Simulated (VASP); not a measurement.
# Ta3Au (Pm-3n) in VASP: single point with r2SCAN

Aim: the single point of Ta3Au with r2SCAN.

All numbers are computed with VASP 6.6.1; they aren't measurements. Logs are shortened: lines on timing, memory, paths and dates and some standing lists are left out, and cuts for length are marked.

### 1 The cell of the first run

The structure is cubic, space group Pm-3n (No. 223). The conventional cell has a = 5.236 Å, b = 5.236 Å, c = 5.236 Å, α = 90.00°, β = 90.00°, γ = 90.00°. Within 3.5 Å of Ta (site symmetry -4m2) lie 10 Ta at 2.62 to 3.21 Å and 4 Au at 2.93 Å. Au (site symmetry m-3) has 12 Ta at 2.93 Å within 3.9 Å.

### 2 Single point, r2SCAN

Contents of POSCAR:

```
Ta3Au
1.0
    5.2361340000      0.0000000000      0.0000000000
    0.0000000000      5.2361340000      0.0000000000
    0.0000000000      0.0000000000      5.2361340000
Ta Au
6 2
Direct
    0.2500000000      0.0000000000      0.5000000000
    0.5000000000      0.7500000000      0.0000000000
    0.7500000000      0.0000000000      0.5000000000
    0.5000000000      0.2500000000      0.0000000000
    0.0000000000      0.5000000000      0.7500000000
    0.0000000000      0.5000000000      0.2500000000
    0.0000000000      0.0000000000      0.0000000000
    0.5000000000      0.5000000000      0.5000000000
```

Contents of INCAR.step1:

```
SYSTEM = Ta3Au
  PREC = Accurate
  ENCUT = 520
  ISMEAR = -1
  SIGMA = 0.1
  LREAL = .False.
  LASPH = .True.
  NELM = 60
  NBANDS = 54
  GGA = PE
  ALGO = Normal
  EDIFF = 1E-4
  LWAVE = .True.
  LCHARG = .False.
```

Contents of INCAR.step2:

```
SYSTEM = Ta3Au
  PREC = Accurate
  ENCUT = 520
  EDIFF = 1E-6
  ISMEAR = -1
  SIGMA = 0.1
  LREAL = .False.
  LASPH = .True.
  NELM = 60
  ALGO = Normal
  ISIF = 2
  LWAVE = .False.
  LCHARG = .True.
  METAGGA = R2SCAN
  LMIXTAU = .True.
  LELF = .True.
  LVHAR = .True.
  NBANDS = 54
  ISTART = 1
```

Contents of KPOINTS:

```
Automatic mesh
0
Gamma
  7 7 7
  0 0 0
```

Potentials or basis: VASP PAW PBE potentials, release 64 (Ta_pv, Au).

Launch:

```
cat potpaw_PBE.64/Ta_pv/POTCAR potpaw_PBE.64/Au/POTCAR > POTCAR
cp INCAR.step1 INCAR
mpirun -np 1 vasp_std > vasp.out
cp INCAR.step2 INCAR
mpirun -np 1 vasp_std > vasp.out
```

OUTCAR:

```text
SYSTEM = Ta3Au
   PREC = Accurate
   ENCUT = 520
   EDIFF = 1E-6
   ISMEAR = -1
   LREAL = .False.
   LASPH = .True.
   NELM = 60
   ISIF = 2
   METAGGA = R2SCAN
   ISTART = 1

 ion  position               nearest neighbor table
   1  0.250  0.000  0.500-   3 2.62   3 2.62   8 2.93   7 2.93   8 2.93   7 2.93   5 3.21   6 3.21
                             6 3.21   5 3.21   4 3.21   2 3.21   4 3.21   2 3.21
   2  0.500  0.750  0.000-   4 2.62   4 2.62   8 2.93   8 2.93   7 2.93   7 2.93   6 3.21   5 3.21
                             6 3.21   5 3.21   1 3.21   1 3.21   3 3.21   3 3.21
   3  0.750  0.000  0.500-   1 2.62   1 2.62   8 2.93   7 2.93   8 2.93   7 2.93   5 3.21   6 3.21
                             6 3.21   5 3.21   4 3.21   2 3.21   4 3.21   2 3.21
   4  0.500  0.250  0.000-   2 2.62   2 2.62   8 2.93   8 2.93   7 2.93   7 2.93   6 3.21   5 3.21
                             6 3.21   5 3.21   3 3.21   1 3.21   3 3.21   1 3.21
   5  0.000  0.500  0.750-   6 2.62   6 2.62   8 2.93   7 2.93   7 2.93   8 2.93   3 3.21   4 3.21
                             1 3.21   3 3.21   1 3.21   2 3.21   4 3.21   2 3.21
   6  0.000  0.500  0.250-   5 2.62   5 2.62   8 2.93   7 2.93   7 2.93   8 2.93   3 3.21   4 3.21
                             1 3.21   3 3.21   1 3.21   2 3.21   4 3.21   2 3.21
   7  0.000  0.000  0.000-   1 2.93   2 2.93   3 2.93   4 2.93   5 2.93   6 2.93   1 2.93   3 2.93
                             5 2.93   6 2.93   2 2.93   4 2.93
   8  0.500  0.500  0.500-   1 2.93   2 2.93   3 2.93   4 2.93   5 2.93   6 2.93   2 2.93   4 2.93
                             1 2.93   3 2.93   5 2.93   6 2.93

  LATTYP: Found a simple cubic cell.
 ALAT       =     5.2361340000

  Lattice vectors:

 A1 = (   5.2361340000,   0.0000000000,   0.0000000000)
 A2 = (   0.0000000000,   5.2361340000,   0.0000000000)
 A3 = (   0.0000000000,   0.0000000000,   5.2361340000)

Analysis of symmetry for initial positions (statically):
=====================================================================
 Subroutine PRICEL returns:
 Original cell was already a primitive cell.

 Routine SETGRP: Setting up the symmetry group for a
 simple cubic supercell.

 Subroutine GETGRP returns: Found 48 space group operations
 (whereof 24 operations were pure point group operations)
 out of a pool of 48 trial point group operations.

The static configuration has the point symmetry T_h .
 The point group associated with its full space group is O_h .

Analysis of symmetry for dynamics (positions and initial velocities):
=====================================================================
 Subroutine PRICEL returns:
 Original cell was already a primitive cell.

 Routine SETGRP: Setting up the symmetry group for a
 simple cubic supercell.

 Subroutine GETGRP returns: Found 48 space group operations
 (whereof 24 operations were pure point group operations)
 out of a pool of 48 trial point group operations.

The dynamic configuration has the point symmetry T_h .
 The point group associated with its full space group is O_h .

 Subroutine INISYM returns: Found 48 space group operations
 (whereof 24 operations are pure point group operations),
 and found     1 'primitive' translations

----------------------------------------------------------------------------------------

                                     Primitive cell

  volume of cell :     143.5596

  direct lattice vectors                    reciprocal lattice vectors
     5.236134000  0.000000000  0.000000000     0.190980598  0.000000000  0.000000000
     0.000000000  5.236134000  0.000000000     0.000000000  0.190980598  0.000000000
     0.000000000  0.000000000  5.236134000     0.000000000  0.000000000  0.190980598

  length of vectors
     5.236134000  5.236134000  5.236134000     0.190980598  0.190980598  0.190980598

  position of ions in fractional coordinates (direct lattice)
     0.250000000  0.000000000  0.500000000
     0.500000000  0.750000000  0.000000000
     0.750000000  0.000000000  0.500000000
     0.500000000  0.250000000  0.000000000
     0.000000000  0.500000000  0.750000000
     0.000000000  0.500000000  0.250000000
     0.000000000  0.000000000  0.000000000
     0.500000000  0.500000000  0.500000000

  ion indices of the primitive-cell ions
   primitive index   ion index
                 1           1
                 2           2
                 3           3
                 4           4
                 5           5
                 6           6
                 7           7
                 8           8

----------------------------------------------------------------------------------------

 KPOINTS: Automatic mesh

Automatic generation of k-mesh.
 Grid dimensions read from file:
 generate k-points for:    7    7    7

 Generating k-lattice:

  Cartesian coordinates                     Fractional coordinates (reciprocal lattice)
     0.027282943  0.000000000  0.000000000     0.142857143  0.000000000  0.000000000
     0.000000000  0.027282943  0.000000000     0.000000000  0.142857143  0.000000000
     0.000000000  0.000000000  0.027282943     0.000000000  0.000000000  0.142857143

  Length of vectors
     0.027282943  0.027282943  0.027282943

  Shift w.r.t. Gamma in fractional coordinates (k-lattice)
     0.000000000  0.000000000  0.000000000

 Subroutine IBZKPT returns following result:
 ===========================================

 Found     20 irreducible k-points:

 Following reciprocal coordinates:
            Coordinates               Weight
  0.000000  0.000000  0.000000      1.000000
  0.142857  0.000000  0.000000      6.000000
  0.285714  0.000000  0.000000      6.000000
  0.428571  0.000000  0.000000      6.000000
  0.142857  0.142857  0.000000     12.000000
  0.285714  0.142857  0.000000     24.000000
[... 12 lines left out ...]
  0.428571  0.428571  0.285714     24.000000
  0.428571  0.428571  0.428571      8.000000
   k-points           NKPTS =     20   k-points in BZ     NKDIM =     20   number of bands    NBANDS=     54
   number of dos      NEDOS =    301   number of ions     NIONS =      8
   total plane-waves  NPLWV =  64000
   dimension x,y,z NGX =    40 NGY =   40 NGZ =   40
   dimension x,y,z NGXF=    80 NGYF=   80 NGZF=   80
   ions per type =               6   2
   NGX,Y,Z   is equivalent  to a cutoff of  12.70, 12.70, 12.70 a.u.
   NGXF,Y,Z  is equivalent  to a cutoff of  25.40, 25.40, 25.40 a.u.
 SYSTEM =  Ta3Au
   PREC   = accura    normal or accurate (medium, high low for compatibility)
   ISTART =      1    job   : 0-new  1-cont  2-samecut
   ICHARG =      0    charge: 1-file 2-atom 10-const
   ISPIN  =      1    spin polarized calculation?
   LNONCOLLINEAR =      F non collinear calculations
   LSORBIT =      F    spin-orbit coupling
   LASPH  =      T    aspherical Exc in radial PAW
   ENCUT  =  520.0 eV  38.22 Ry    6.18 a.u.   9.74  9.74  9.74*2*pi/ulx,y,z
   NELM   =     60;   NELMIN=  2; NELMDL=  0     # of ELM steps
   EDIFF  = 0.1E-05   stopping-criterion for ELM
   LREAL  =      F    real-space projection
   EDIFFG = 0.1E-04   stopping-criterion for IOM
   NSW    =      0    number of steps for IOM
   IBRION =     -1    ionic relax: 0-MD 1-quasi-New 2-CG
   NFREE  =      0    steps in history (QN), initial steepest desc. (CG)
   ISIF   =      2    stress and relaxation
   ISYM   =      2    0-nonsym 1-usesym 2-fastsym
   POTIM  = 0.5000    time-step for ionic-motion
   TEBEG  =    0.0;   TEEND  =   0.0 temperature during run
   PSTRESS=    0.0 pullay stress
   NELECT =      88.0000    total number of electrons
   NUPDOWN=      -1.0000    fix difference up-down
   EMIN   =  10.00;   EMAX   =-10.00  energy-range for DOS
   EFERMI =   0.00;   METHOD = LEGACY
   ISMEAR =    -1;   SIGMA  =   0.10  broadening in eV -4-tet -1-fermi 0-gaus
   EFERMI_NEDOS =   21; number of points for ismear=-14 and -15
   IALGO  =     38    algorithm
   IMIX   =      4    mixing-type and parameters
     AMIX     =   0.40;   BMIX     =  1.00
     AMIX_MAG =   1.60;   BMIX_MAG =  1.00
  volume/ion in A,a.u.               =      17.94       121.10
  Fermi-wavevector in a.u.,A,eV,Ry     =   1.390673  2.627991 26.313272  1.933971
  Thomas-Fermi vector in A             =   2.514585
   LORBIT       =      0    0 simple, 1 ext, 2 COOP (PROOUT), +10 PAW based schemes
   METAGGA = R2SCAN    functional components
   LHFCALC =     F    Hartree Fock is set to
   AEXX    =    0.0000 exact exchange contribution
   IVDW    =     0    specifies the selected vdW correction
   LEPSILON=     F    determine dielectric tensor
   LRPA    =     F    only Hartree local field effects (RPA)
 non-spin polarized calculation
  energy-cutoff  :      520.00
  volume of cell :      143.56
 maximum number of plane-waves:      3887
 NGX is ok and might be reduce to    40
   NGX = 19   NGY = 19   NGZ = 19

 number of electron      88.0000008 magnetization

 Free energy of the ion-electron system (eV)
  ---------------------------------------------------
  ext. energy  EPLUGINS =         0.00000000
  ---------------------------------------------------
  free energy    TOTEN  =      -393.30025803 eV

  energy without entropy =     -392.97450238  energy(sigma->0) =     -393.13738020

 E-fermi :   6.8661     XC(G=0): -13.7461

 val. band max:        6.8547185061   @ k =   0.2857   0.2857   0.1429
 cond. band min:       6.8738941734   @ k =   0.2857   0.2857   0.0000
 fundamental gap:      0.0191756673
 Fermi energy:         6.8660760921

 k-point     1 :       0.0000    0.0000    0.0000
  band No.  band energies     occupation
      1     -29.6334      2.00000
      2     -29.6334      2.00000
      3     -29.4856      2.00000
      4     -29.0107      2.00000
      5     -29.0107      2.00000
      6     -29.0107      2.00000
[... 46 lines left out ...]
     53      11.0869      0.00000
     54      11.7508      0.00000
[... 1081 lines left out ...]
     53       9.9194      0.00000
     54      10.1484      0.00000

------------------------ aborting loop because EDIFF is reached ----------------------------------------

  FORCE on cell =-STRESS in cart. coord.  units (eV):
  Direction    XX          YY          ZZ          XY          YZ          ZX
  --------------------------------------------------------------------------------------
  -------------------------------------------------------------------------------------
  Total       -2.3406505     -2.3406505     -2.3406505     -0.0000000      0.0000000     -0.0000000
  in kB      -26.1225094    -26.1225094    -26.1225094     -0.0000000      0.0000000     -0.0000000
  external PRESSURE =     -26.1225094 kB  Pullay stress =       0.0000000 kB

 VOLUME and BASIS-vectors are now :
 -----------------------------------------------------------------------------
  energy-cutoff  :      520.00
  volume of cell :      143.56
      direct lattice vectors                 reciprocal lattice vectors
     5.236134000  0.000000000  0.000000000     0.190980598  0.000000000  0.000000000
     0.000000000  5.236134000  0.000000000     0.000000000  0.190980598  0.000000000
     0.000000000  0.000000000  5.236134000     0.000000000  0.000000000  0.190980598

 POSITION                                       TOTAL-FORCE (eV/Angst)
 -----------------------------------------------------------------------------------
      1.30903      0.00000      2.61807        -0.000000     -0.000000      0.000000
      2.61807      3.92710      0.00000         0.000000     -0.000000      0.000000
      3.92710      0.00000      2.61807         0.000000      0.000000     -0.000000
      2.61807      1.30903      0.00000         0.000000      0.000000     -0.000000
      0.00000      2.61807      3.92710         0.000000     -0.000000     -0.000000
      0.00000      2.61807      1.30903        -0.000000      0.000000      0.000000
      0.00000      0.00000      0.00000         0.000000     -0.000000     -0.000000
      2.61807      2.61807      2.61807         0.000000     -0.000000     -0.000000
 -----------------------------------------------------------------------------------
    total drift:                               -0.000000     -0.000000      0.000000

  FREE ENERGIE OF THE ION-ELECTRON SYSTEM (eV)
  ---------------------------------------------------
  free  energy   TOTEN  =      -393.3002580273 eV

  energy  without entropy=     -392.9745023821  energy(sigma->0) =     -393.13738020
```

Run time: 12 min. Hardware: 1 thread of Intel Xeon 8259CL, shared host; peak memory 0.33 GiB.

Results:

```yaml
Free_energy: -393.3003 eV
Pressure: -2.6 GPa
Band_gap_on_the_k_mesh: zero (bands 44 and 45 overlap by 0.39 eV)
```

Caveat: the PAW data sets were made with another functional, which shifts forces and pressure a little; spin-orbit coupling is left out, which moves the levels of the heavy elements.
